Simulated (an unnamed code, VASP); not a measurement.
# MoSe2: VASP beside the unnamed code, part 2 of 2

Aim: how closely do two programs agree when they are given the same cell, functional and k mesh? The cell is taken from a series of runs on this material, whose earlier steps may have relaxed, scaled, displaced or heated it; both programs get it as it stands.

VASP 6.6.1 and the unnamed code.

So far: The structure; the unnamed code: zone-centre phonons, LDA.

### Step 3. VASP: zone-centre phonons, LDA

Level of this step: LDA, no spin polarisation; plane waves and PAW (Mo_sv, Se) (VASP).

The same cell, functional (in two slightly different forms), mesh and smearing now go to VASP, with its own data sets.

Lines of VASP's logs that name or quote its potential files are left out.

INCAR reads:

```
SYSTEM = MoSe2
PREC = Accurate
ENCUT = 500
EDIFF = 1E-08
NELM = 120
ISMEAR = -1
SIGMA = 0.1
LREAL = .FALSE.
ALGO = Normal
GGA = PW92
NBANDS = 19
LASPH = .TRUE.
LORBIT = 11
LWAVE = .FALSE.
LCHARG = .FALSE.
ISIF = 2
IBRION = 8
GGA_COMPAT = .FALSE.
EFERMI = MIDGAP
KPAR = 2
```

POSCAR reads:

```
MoSe2
1.0
    1.6266056441      0.9391213701      6.3432311287
   -1.6266056441      0.9391213701      6.3432311287
    0.0000000000     -1.8782422493      6.3432312013
Mo Se
1 2
Direct
    0.6668466813      0.6668466813      0.6668466813
    0.2465075804      0.2465075804      0.2465075804
    0.4204127382      0.4204127382      0.4204127382
```

KPOINTS reads:

```
Automatic mesh
0
Gamma
12 12 12
0 0 0
```

The projector-augmented-wave data sets are Mo_sv and Se (LDA family, release 64).

Launch:

```bash
> mpirun -np 2 vasp_std
```

Numbers of over 12 decimals in the logs are rounded to 6 here.

Output:

```text
[banner, memory and clock lines left out]
running    2 mpi-ranks, on    1 nodes
 distrk:  each k-point on    1 cores,    2 groups
 distr:  one band on    1 cores,    1 groups

 POSCAR found type information on POSCAR MoSe
 POSCAR found :  2 types and       3 ions
|                                                                             |
|               ----> ADVICE to this user running VASP <----                  |
|                                                                             |
|     You enforced a specific xc type in the INCAR file but a different       |
|     [... a line on the potential file left out ...]
|     I HOPE YOU KNOW WHAT YOU ARE DOING!                                     |
|                                                                             |

 LDA part: xc-table for (Slater(with rela. corr.)+PW92), standard interpolation
 POSCAR, INCAR and KPOINTS ok, starting setup
 FFT: planning ... GRIDC
 FFT: planning ... GRID_SOFT
 FFT: planning ... GRID
 WAVECAR not read
 entering main loop
       N       E                     dE             d eps       ncg     rms          rms(c)
DAV:   1     0.190291689804E+03    0.19029E+03   -0.14342E+04  7734   0.124E+03
DAV:   2    -0.156874853115E+02   -0.20598E+03   -0.20141E+03  8491   0.327E+02
DAV:   3    -0.235403244515E+02   -0.78528E+01   -0.77469E+01  8542   0.589E+01
DAV:   4    -0.236184816966E+02   -0.78157E-01   -0.78105E-01  8420   0.592E+00
DAV:   5    -0.236190350241E+02   -0.55333E-03   -0.55328E-03  8422   0.518E-01    0.194E+01
DAV:   6    -0.229536869484E+02    0.66535E+00   -0.70004E+00  8050   0.173E+01    0.525E+00
DAV:   7    -0.227298586523E+02    0.22383E+00   -0.31833E+00  7731   0.108E+01    0.495E+00
DAV:   8    -0.226236054978E+02    0.10625E+00   -0.44773E-01  8390   0.443E+00    0.971E-01
DAV:   9    -0.226223866361E+02    0.12189E-02   -0.20346E-02  8112   0.817E-01    0.351E-01
DAV:  10    -0.226216778495E+02    0.70879E-03   -0.42132E-03  7977   0.483E-01    0.450E-02
DAV:  11    -0.226216797314E+02   -0.18819E-05   -0.23100E-04  8157   0.108E-01    0.319E-02
DAV:  12    -0.226216791561E+02    0.57534E-06   -0.79112E-06  8153   0.193E-02    0.149E-02
DAV:  13    -0.226216804182E+02   -0.12621E-05   -0.13454E-06  8031   0.760E-03    0.627E-03
DAV:  14    -0.226216803806E+02    0.37581E-07   -0.71666E-07  8290   0.572E-03    0.126E-03
DAV:  15    -0.226216803736E+02    0.70409E-08   -0.58036E-08  7756   0.179E-03
   1 F= -.22621680E+02 E0= -.22621327E+02  d E =-.707687E-03
 Linear response reoptimize wavefunctions to high precision
DAV:   1    -0.226216803737E+02   -0.13506E-09   -0.42012E-09  7090   0.358E-04
DAV:   2    -0.226216803737E+02    0.27285E-11   -0.13331E-10  4335   0.700E-05
 Linear response DOF=           6
 Linear response progress:
  Degree of freedom:   1/  6
       N       E                     dE             d eps       ncg     rms          rms(c)
RMM:   1    -0.854840088283E+00   -0.85484E+00    0.50100E-02 35527   0.264E+01
RMM:   2    -0.677138351975E+00    0.17770E+00   -0.26975E-01 47617   0.377E+00    0.159E-01
RMM:   3    -0.681280048645E+00   -0.41417E-02   -0.19719E-02 61810   0.863E-01    0.849E-02
RMM:   4    -0.680589938333E+00    0.69011E-03   -0.65864E-04 74221   0.163E-01    0.390E-02
RMM:   5    -0.680397684715E+00    0.19225E-03   -0.98458E-05 74360   0.404E-02    0.578E-03
RMM:   6    -0.680447135703E+00   -0.49451E-04    0.85320E-06 70824   0.131E-02    0.154E-03
RMM:   7    -0.680474531706E+00   -0.27396E-04   -0.11129E-05 72095   0.523E-03    0.800E-04
RMM:   8    -0.680486171367E+00   -0.11640E-04   -0.85067E-06 70075   0.237E-03    0.435E-04
RMM:   9    -0.680481361081E+00    0.48103E-05   -0.45548E-06 71105   0.129E-03    0.600E-05
RMM:  10    -0.680481435739E+00   -0.74657E-07   -0.77439E-07 78067   0.535E-04    0.501E-05
RMM:  11    -0.680483092890E+00   -0.16572E-05   -0.17046E-06 67080   0.336E-04    0.888E-06
RMM:  12    -0.680482953654E+00    0.13924E-06   -0.22083E-07 81145   0.146E-04    0.545E-06
RMM:  13    -0.680482969365E+00   -0.15711E-07   -0.26048E-07 77943   0.760E-05    0.239E-06
RMM:  14    -0.680482984889E+00   -0.15524E-07   -0.15700E-07 77555   0.446E-05    0.186E-06
RMM:  15    -0.680483041759E+00   -0.56870E-07   -0.80379E-08 69329   0.302E-05    0.403E-07
RMM:  16    -0.680483045241E+00   -0.34825E-08   -0.57668E-08 70581   0.187E-05    0.531E-07
 first order change of Fermi-energy  -0.19770E-03
 force on displaced ion       1 direction 1 : -18.489   0.006   0.000
 Linear response progress:
  Degree of freedom:   2/  6
       N       E                     dE             d eps       ncg     rms          rms(c)
RMM:   1    -0.974351779854E+00   -0.97435E+00    0.42619E-01  7934   0.268E+01
RMM:   2    -0.795615267636E+00    0.17874E+00   -0.27990E-01 10346   0.352E+00    0.157E-01
RMM:   3    -0.799666123298E+00   -0.40509E-02   -0.20944E-02 12807   0.807E-01    0.784E-02
RMM:   4    -0.798914919412E+00    0.75120E-03   -0.50662E-04 14563   0.147E-01    0.398E-02
RMM:   5    -0.798601738992E+00    0.31318E-03   -0.58239E-05 15182   0.377E-02    0.767E-03
RMM:   6    -0.798609860638E+00   -0.81216E-05   -0.56760E-06 14209   0.114E-02    0.312E-03
RMM:   7    -0.798632302972E+00   -0.22442E-04   -0.40541E-07 13563   0.469E-03    0.172E-03
RMM:   8    -0.798652209747E+00   -0.19907E-04    0.16834E-06 13522   0.292E-03    0.667E-04
RMM:   9    -0.798650173399E+00    0.20363E-05    0.16620E-07 14496   0.905E-04    0.145E-04
RMM:  10    -0.798650773798E+00   -0.60040E-06    0.16657E-07 15769   0.316E-04    0.568E-05
RMM:  11    -0.798650936229E+00   -0.16243E-06    0.20952E-07 15685   0.141E-04    0.932E-06
RMM:  12    -0.798650875590E+00    0.60639E-07   -0.16642E-07 16687   0.601E-05    0.399E-06
RMM:  13    -0.798650878838E+00   -0.32479E-08   -0.39485E-08 15942   0.302E-05    0.147E-06
 first order change of Fermi-energy  -0.17614E-01
 force on displaced ion       1 direction 3 :   0.000  -0.000 -27.607
 Linear response progress:
  Degree of freedom:   3/  6
       N       E                     dE             d eps       ncg     rms          rms(c)
RMM:   1    -0.776581608711E-01   -0.77658E-01   -0.19641E-02 80990   0.135E+00
RMM:   2    -0.706025751983E-01    0.70556E-02   -0.44617E-03 52181   0.369E-01    0.921E-02
RMM:   3    -0.706999478174E-01   -0.97373E-04   -0.18068E-04 57271   0.597E-02    0.531E-02
RMM:   4    -0.708288137449E-01   -0.12887E-03   -0.36439E-05 56337   0.365E-02    0.790E-03
RMM:   5    -0.708144395345E-01    0.14374E-04   -0.22516E-06 57065   0.768E-03    0.176E-03
RMM:   6    -0.708094750470E-01    0.49645E-05   -0.12819E-08 60470   0.206E-03    0.810E-04
RMM:   7    -0.708095366720E-01   -0.61625E-07    0.68724E-08 56151   0.492E-04    0.164E-04
RMM:   8    -0.708095180857E-01    0.18586E-07    0.77772E-09 59224   0.178E-04    0.588E-05
RMM:   9    -0.708094578708E-01    0.60215E-07    0.56810E-09 57363   0.461E-05    0.280E-05
RMM:  10    -0.708093666140E-01    0.91257E-07    0.55815E-09 58301   0.281E-05    0.248E-06
RMM:  11    -0.708093694294E-01   -0.28154E-08    0.13461E-09 57039   0.954E-06    0.139E-06
 first order change of Fermi-energy   0.18040E-04
 force on displaced ion       2 direction 1 :  -8.939   0.002  -0.000
 Linear response progress:
  Degree of freedom:   4/  6
       N       E                     dE             d eps       ncg     rms          rms(c)
RMM:   1    -0.118628727357E+00   -0.11863E+00   -0.20918E-03 17992   0.148E+00
RMM:   2    -0.108248949515E+00    0.10380E-01   -0.50911E-03 11546   0.380E-01    0.259E-01
RMM:   3    -0.108124176449E+00    0.12477E-03   -0.42825E-04 11387   0.115E-01    0.207E-01
RMM:   4    -0.108113530752E+00    0.10646E-04   -0.13193E-04 11160   0.677E-02    0.932E-02
RMM:   5    -0.108119448570E+00   -0.59178E-05   -0.45392E-05 11194   0.428E-02    0.823E-03
RMM:   6    -0.108118325967E+00    0.11226E-05   -0.23953E-06 12084   0.100E-02    0.354E-03
RMM:   7    -0.108116305610E+00    0.20204E-05   -0.75259E-07 12103   0.405E-03    0.651E-04
RMM:   8    -0.108116341781E+00   -0.36171E-07   -0.20286E-08 11923   0.844E-04    0.266E-04
RMM:   9    -0.108116400794E+00   -0.59013E-07    0.23438E-09 12795   0.253E-04    0.618E-05
RMM:  10    -0.108116486787E+00   -0.85992E-07   -0.71365E-10 12349   0.707E-05    0.157E-05
RMM:  11    -0.108116501379E+00   -0.14593E-07    0.71744E-10 12578   0.194E-05    0.413E-06
RMM:  12    -0.108116499247E+00    0.21323E-08    0.62419E-10 12378   0.103E-05    0.945E-07
 first order change of Fermi-energy   0.97440E+00
 force on displaced ion       2 direction 3 :   0.000  -0.000 -15.689
 Linear response progress:
  Degree of freedom:   5/  6
       N       E                     dE             d eps       ncg     rms          rms(c)
RMM:   1    -0.777155041023E-01   -0.77716E-01   -0.20080E-02 81108   0.135E+00
RMM:   2    -0.705961051615E-01    0.71194E-02   -0.47503E-03 52597   0.372E-01    0.918E-02
RMM:   3    -0.707000567035E-01   -0.10395E-03   -0.23831E-04 57420   0.618E-02    0.531E-02
RMM:   4    -0.708324506147E-01   -0.13239E-03   -0.39517E-05 56403   0.371E-02    0.774E-03
RMM:   5    -0.708155745313E-01    0.16876E-04   -0.24421E-06 57413   0.803E-03    0.167E-03
RMM:   6    -0.708113317845E-01    0.42427E-05   -0.37553E-07 60764   0.203E-03    0.800E-04
RMM:   7    -0.708116115713E-01   -0.27979E-06   -0.10276E-07 55652   0.511E-04    0.136E-04
RMM:   8    -0.708116213526E-01   -0.97813E-08   -0.24160E-08 60429   0.167E-04    0.551E-05
 first order change of Fermi-energy  -0.81347E-04
 force on displaced ion       3 direction 1 :  -8.950   0.000   0.000
 Linear response progress:
  Degree of freedom:   6/  6
       N       E                     dE             d eps       ncg     rms          rms(c)
RMM:   1    -0.118769757092E+00   -0.11877E+00   -0.27689E-03 17965   0.148E+00
RMM:   2    -0.108265506506E+00    0.10504E-01   -0.50743E-03 11420   0.383E-01    0.260E-01
RMM:   3    -0.108139418629E+00    0.12609E-03   -0.41533E-04 11364   0.115E-01    0.208E-01
RMM:   4    -0.108126716320E+00    0.12702E-04   -0.13400E-04 11182   0.673E-02    0.944E-02
RMM:   5    -0.108131851318E+00   -0.51350E-05   -0.46158E-05 11191   0.426E-02    0.827E-03
RMM:   6    -0.108130646977E+00    0.12043E-05   -0.20192E-06 12081   0.101E-02    0.353E-03
RMM:   7    -0.108128751289E+00    0.18957E-05   -0.47510E-07 12186   0.400E-03    0.646E-04
RMM:   8    -0.108128723040E+00    0.28249E-07   -0.36094E-08 11874   0.843E-04    0.252E-04
RMM:   9    -0.108128756208E+00   -0.33169E-07   -0.12318E-10 12805   0.247E-04    0.634E-05
RMM:  10    -0.108128850417E+00   -0.94209E-07   -0.28636E-09 12284   0.695E-05    0.138E-05
RMM:  11    -0.108128861787E+00   -0.11370E-07   -0.88532E-10 12417   0.188E-05    0.439E-06
RMM:  12    -0.108128858071E+00    0.37162E-08    0.13601E-10 12299   0.104E-05    0.105E-06
 first order change of Fermi-energy  -0.95648E+00
 force on displaced ion       3 direction 3 :   0.000  -0.000 -15.959
 Linear response finished
```

OUTCAR, selected parts (step 3):

```text
ion  position               nearest neighbor table
   1  0.667  0.667  0.667-   3 2.50   3 2.50   3 2.50   2 2.50   2 2.50   2 2.50
   2  0.247  0.247  0.247-   1 2.50   1 2.50   1 2.50
   3  0.420  0.420  0.420-   1 2.50   1 2.50   1 2.50

  LATTYP: Found a trigonal (rhomboedric) cell.
 ALAT       =     6.6154649135
 COS(alpha) =     0.8790867750

 Subroutine GETGRP returns: Found  6 space group operations
 (whereof  6 operations were pure point group operations)

The static configuration has the point symmetry C_3v.

 Found    189 irreducible k-points:

   k-points           NKPTS =    189   k-points in BZ     NKDIM =    189   number of bands    NBANDS=     19

   dimension x,y,z NGX =    48 NGY =   48 NGZ =   48
   dimension x,y,z NGXF=    96 NGYF=   96 NGZF=   96

   ENCUT  =  500.0 eV  36.75 Ry    6.06 a.u.  12.06 12.06 12.06*2*pi/ulx,y,z

   NELECT =      26.0000    total number of electrons

 k-points in reciprocal lattice and weights: Automatic mesh
   0.00000000  0.00000000  0.00000000       0.001
   0.08333333 -0.00000000 -0.00000000       0.003
   0.16666667 -0.00000000 -0.00000000       0.003
   0.25000000 -0.00000000 -0.00000000       0.003
   0.33333333 -0.00000000 -0.00000000       0.003
   0.41666667 -0.00000000 -0.00000000       0.003
   0.50000000 -0.00000000 -0.00000000       0.002
   0.08333333  0.08333333 -0.00000000       0.003
   0.16666667  0.08333333 -0.00000000       0.007
[...]
-0.41666667  0.50000000  0.41666667       0.003
   0.50000000  0.50000000  0.50000000       0.001

 average (electrostatic) potential at core
       1 -74.9562       2 -57.6496       3 -57.6456

  Total        0.1547150      0.1547150      0.2014667     -0.0000000      0.0000000      0.0000000
  in kB        4.2636073      4.2636073      5.5519823     -0.0000000      0.0000000      0.0000000
  external PRESSURE =       4.6930657 kB  Pullay stress =       0.0000000 kB

  energy-cutoff  :      500.00
  volume of cell :       58.14
      direct lattice vectors                 reciprocal lattice vectors
     1.626605644  0.939121370  6.343231129     0.307388581  0.177470881  0.052549449
    -1.626605644  0.939121370  6.343231129    -0.307388581  0.177470881  0.052549449
     0.000000000 -1.878242249  6.343231201     0.000000000 -0.354941758  0.052549463

 POSITION                                       TOTAL-FORCE (eV/Angst)
 -----------------------------------------------------------------------------------
      0.00000      0.00000     12.68989         0.000000      0.000000      0.000241
      0.00000      0.00000      4.69096         0.000000     -0.000000     -0.059719
      0.00000      0.00000      8.00033         0.000000      0.000000      0.059478
 -----------------------------------------------------------------------------------
    total drift:                                0.000000      0.000000      0.000049

 Eigenvectors and eigenvalues of the dynamical matrix
 ----------------------------------------------------

   1 f  =   10.631681 THz    66.800821 2PiTHz  354.634699 cm-1    43.969079 meV
             X         Y         Z           dx          dy          dz
      0.000000  0.000000 12.689888     0.000000   -0.000000   -0.788761
      0.000000  0.000000  4.690964    -0.000000    0.000000    0.426254
      0.000000  0.000000  8.000326    -0.000000    0.000000    0.442904

   2 f  =    8.702364 THz    54.678563 2PiTHz  290.279605 cm-1    35.990068 meV
             X         Y         Z           dx          dy          dz
      0.000000  0.000000 12.689888    -0.788697   -0.000001    0.000000
      0.000000  0.000000  4.690964     0.434299    0.000001   -0.000000
      0.000000  0.000000  8.000326     0.435134    0.000001   -0.000000

   3 f  =    8.702364 THz    54.678563 2PiTHz  290.279605 cm-1    35.990068 meV
             X         Y         Z           dx          dy          dz
      0.000000  0.000000 12.689888     0.000001   -0.788697    0.000000
      0.000000  0.000000  4.690964    -0.000001    0.434299   -0.000000
      0.000000  0.000000  8.000326    -0.000001    0.435134   -0.000000

   4 f  =    7.433286 THz    46.704714 2PiTHz  247.947733 cm-1    30.741587 meV
             X         Y         Z           dx          dy          dz
      0.000000  0.000000 12.689888    -0.000000   -0.000000   -0.009289
      0.000000  0.000000  4.690964     0.000000    0.000000    0.712173
      0.000000  0.000000  8.000326    -0.000000   -0.000000   -0.701942

   5 f  =    5.172414 THz    32.499236 2PiTHz  172.533161 cm-1    21.391376 meV
             X         Y         Z           dx          dy          dz
      0.000000  0.000000 12.689888     0.000412    0.000000   -0.000000
      0.000000  0.000000  4.690964    -0.707412   -0.000002    0.000000
      0.000000  0.000000  8.000326     0.706802    0.000002   -0.000000

   6 f  =    5.172414 THz    32.499236 2PiTHz  172.533161 cm-1    21.391376 meV
             X         Y         Z           dx          dy          dz
      0.000000  0.000000 12.689888    -0.000000    0.000412   -0.000000
      0.000000  0.000000  4.690964     0.000002   -0.707412    0.000000
      0.000000  0.000000  8.000326    -0.000002    0.706802   -0.000000

   7 f/i=    0.000532 THz     0.003341 2PiTHz    0.017736 cm-1     0.002199 meV
             X         Y         Z           dx          dy          dz
      0.000000  0.000000 12.689888    -0.601661    0.126336   -0.000000
      0.000000  0.000000  4.690964    -0.545731    0.114592   -0.000000
      0.000000  0.000000  8.000326    -0.545851    0.114617   -0.000000

   8 f/i=    0.000532 THz     0.003341 2PiTHz    0.017736 cm-1     0.002199 meV
             X         Y         Z           dx          dy          dz
      0.000000  0.000000 12.689888     0.126336    0.601661   -0.000000
      0.000000  0.000000  4.690964     0.114592    0.545731   -0.000000
      0.000000  0.000000  8.000326     0.114617    0.545851   -0.000000

   9 f/i=    0.001698 THz     0.010672 2PiTHz    0.056654 cm-1     0.007024 meV
             X         Y         Z           dx          dy          dz
      0.000000  0.000000 12.689888     0.000000    0.000000    0.614630
      0.000000  0.000000  4.690964     0.000000    0.000000    0.557779
      0.000000  0.000000  8.000326     0.000000    0.000000    0.557775

 ELASTIC MODULI CONTR FROM IONIC RELAXATION (kBar)
 Direction    XX          YY          ZZ          XY          YZ          ZX
 --------------------------------------------------------------------------------
 XX        -386.0972   -226.1939   -841.0146     -0.0000     17.4117      0.0000
 YY        -226.1939   -386.0972   -841.0146     -0.0000    -17.4118     -0.0000
 ZZ        -841.0146   -841.0146  -2310.3572     -0.0000      0.0000     -0.0000
 XY          -0.0000     -0.0000     -0.0000    -79.9517      0.0000     15.9844
 YZ          17.4117    -17.4118      0.0000      0.0000  -1141.6983      0.0000
 ZX           0.0000     -0.0000     -0.0000     15.9844      0.0000  -1103.3583
 --------------------------------------------------------------------------------
```

This run has no spin polarisation, so a moment on Mo, if there is one, isn't seen.

### Step 4. Differences

Known differences besides the potentials themselves: the data sets hold 46 valence electrons in the unnamed code (on its default PAW (the set named soft_2) files) and 26 in VASP; the cutoff is 420 eV in the unnamed code and 500 eV in VASP; VASP's log shows a relativistic correction to its local exchange, the unnamed code's none. Total energies have different zeros and are not compared.

The two programs side by side:

```tsv
quantity	unnamed code	VASP	difference
optical mode 1 to 2 (cm⁻¹)	172.1	172.5	-0.25 %
optical mode 3 (cm⁻¹)	246.9	247.9	-0.42 %
optical mode 4 to 5 (cm⁻¹)	289.6	290.3	-0.23 %
optical mode 6 (cm⁻¹)	353.0	354.6	-0.47 %
```

Modes are paired by rising frequency, not by their patterns, so a pair may set unlike modes beside each other; they are those without the splitting of longitudinal modes.

### Step 5. Outcome

| Property | Result |
| --- | --- |
| r.m.s. difference of the optical zone-centre modes, each program's sorted by frequency (zone-centre phonons, LDA) | 0.92 cm⁻¹ |

The r.m.s. difference of the optical zone-centre modes, each program's sorted by frequency is 0.92 cm⁻¹ (zone-centre phonons, LDA). The data sets hold unlike numbers of valence electrons (46 in the unnamed code and 26 in VASP), so part of the differences may come from the potentials. Such differences can come from data sets, numerical settings and the points named under the comparisons, not from the functional's error against experiment.

[Lines on the potential files, build, host, timing and source positions are cut from VASP's logs without a mark.]

[Logs are printed without paths, hosts, clocks, repeated set-up lines and the standing remarks that a program may print on its own settings, such as how far it seeks lower states.]

[Hosts, paths, dates, database ids (printed as entryN), source tags and the programs' standing remarks are cut or masked in the printed files.]

[VASP runs that did not converge can be left out without a line of their own.]
